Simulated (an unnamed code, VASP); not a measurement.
**Two plane-wave programs on TePd (series)**

Contents of INCAR:

```
PREC = Accurate
ENCUT = 520
EDIFF = 1E-6
ISMEAR = 0
SIGMA = 0.1
LREAL = F
LASPH = T
NELM = 100
ALGO = Normal
ISIF = 2
LWAVE = F
LCHARG = T
GGA = PS
LELF = T
LVHAR = T
NBANDS = 24
```

File KPOINTS:

```
Automatic mesh
0
Gamma
  9 9 6
```

File POSCAR:

```
TePd
1.0
    4.1521000000      0.0000000000      0.0000000000
   -2.0760500000      3.5958240791      0.0000000000
    0.0000000000      0.0000000000      5.6719000000
Te Pd
2 2
Direct
    0.3333333333      0.6666666667      0.2500000000
    0.6666666667      0.3333333333      0.7500000000
    0.0000000000      0.0000000000      0.0000000000
    0.0000000000      0.0000000000      0.5000000000
```

Input for the unnamed code:

```yaml
crystal:
  lattice:
    - [4.1521, 0.0, 0.0]
    - [-2.07605, 3.5958240791, 0.0]
    - [0.0, 0.0, 5.6719]
  atoms:
    - { symbol: Te, position: [0.3333333333, 0.6666666667, 0.25] }
    - { symbol: Te, position: [0.6666666667, 0.3333333333, 0.75] }
    - { symbol: Pd, position: [0.0, 0.0, 0.0] }
    - { symbol: Pd, position: [0.0, 0.0, 0.5] }
basis:
  ecutwfc: 800
kpoints:
  mp_grid: { grid: [9, 9, 6] }
hamiltonian:
  xc: pbesol
scf:
  occupations: { method: gaussian, width: 0.1 }
output:
  forces: true
  stress: true
  eigenvalues: true
```

Alike in both runs: task single point; functional PBEsol; k mesh 9 × 9 × 6; occupations gaussian, width 0.1 eV; no spin polarisation.

|  | VASP | unnamed code |
| --- | --- | --- |
| version | VASP 6.6.1 | unnamed code |
| potentials or method | VASP PAW PBE potentials, release 64 (Te, Pd) | scalar-relativistic, plane waves, PAW |
| plane-wave cutoff (eV) | 520 | 800 |
| valence electrons in the cell | 32 | 68 |

|  | VASP | unnamed code | unnamed code less VASP |
| --- | --- | --- | --- |
| gap on the k mesh at the Fermi level (eV) | none | none | - |
| pressure (GPa) | -0.9 | -0.9 | +0.03 |
| largest component of the traceless stress (GPa) | 0.71 | 0.69 | -0.012 |

A gap of «none» marks a metal or a gap that the smearing closes. The two sets of potentials don't hold the same shells in valence.

Caveats: the PAW data sets were made with another functional, which shifts forces and pressure a little (VASP). Spin-orbit coupling is left out, which matters for the levels of Te.

Cost of the runs:

|  | unnamed code | VASP |
| --- | --- | --- |
| wall time | 8.4 s | not given |
| run on | 1 thread | 1 core |
| processor | Intel Xeon 6975P-C (Granite Rapids) | Intel Xeon 6975P-C (Granite Rapids) |
| launch command | `dft run input.yaml --threads 1 --pin off --max-ram 3072MiB --backend cpu --events-out ev --progress --plain --runs-dir out` | `mpirun -np 1 vasp_std > vasp.out` |

Each run was timed once on a shared host, so it is rough. A time includes anything else that the run computed. The unnamed code was a development build. These times show the scale of the cost.
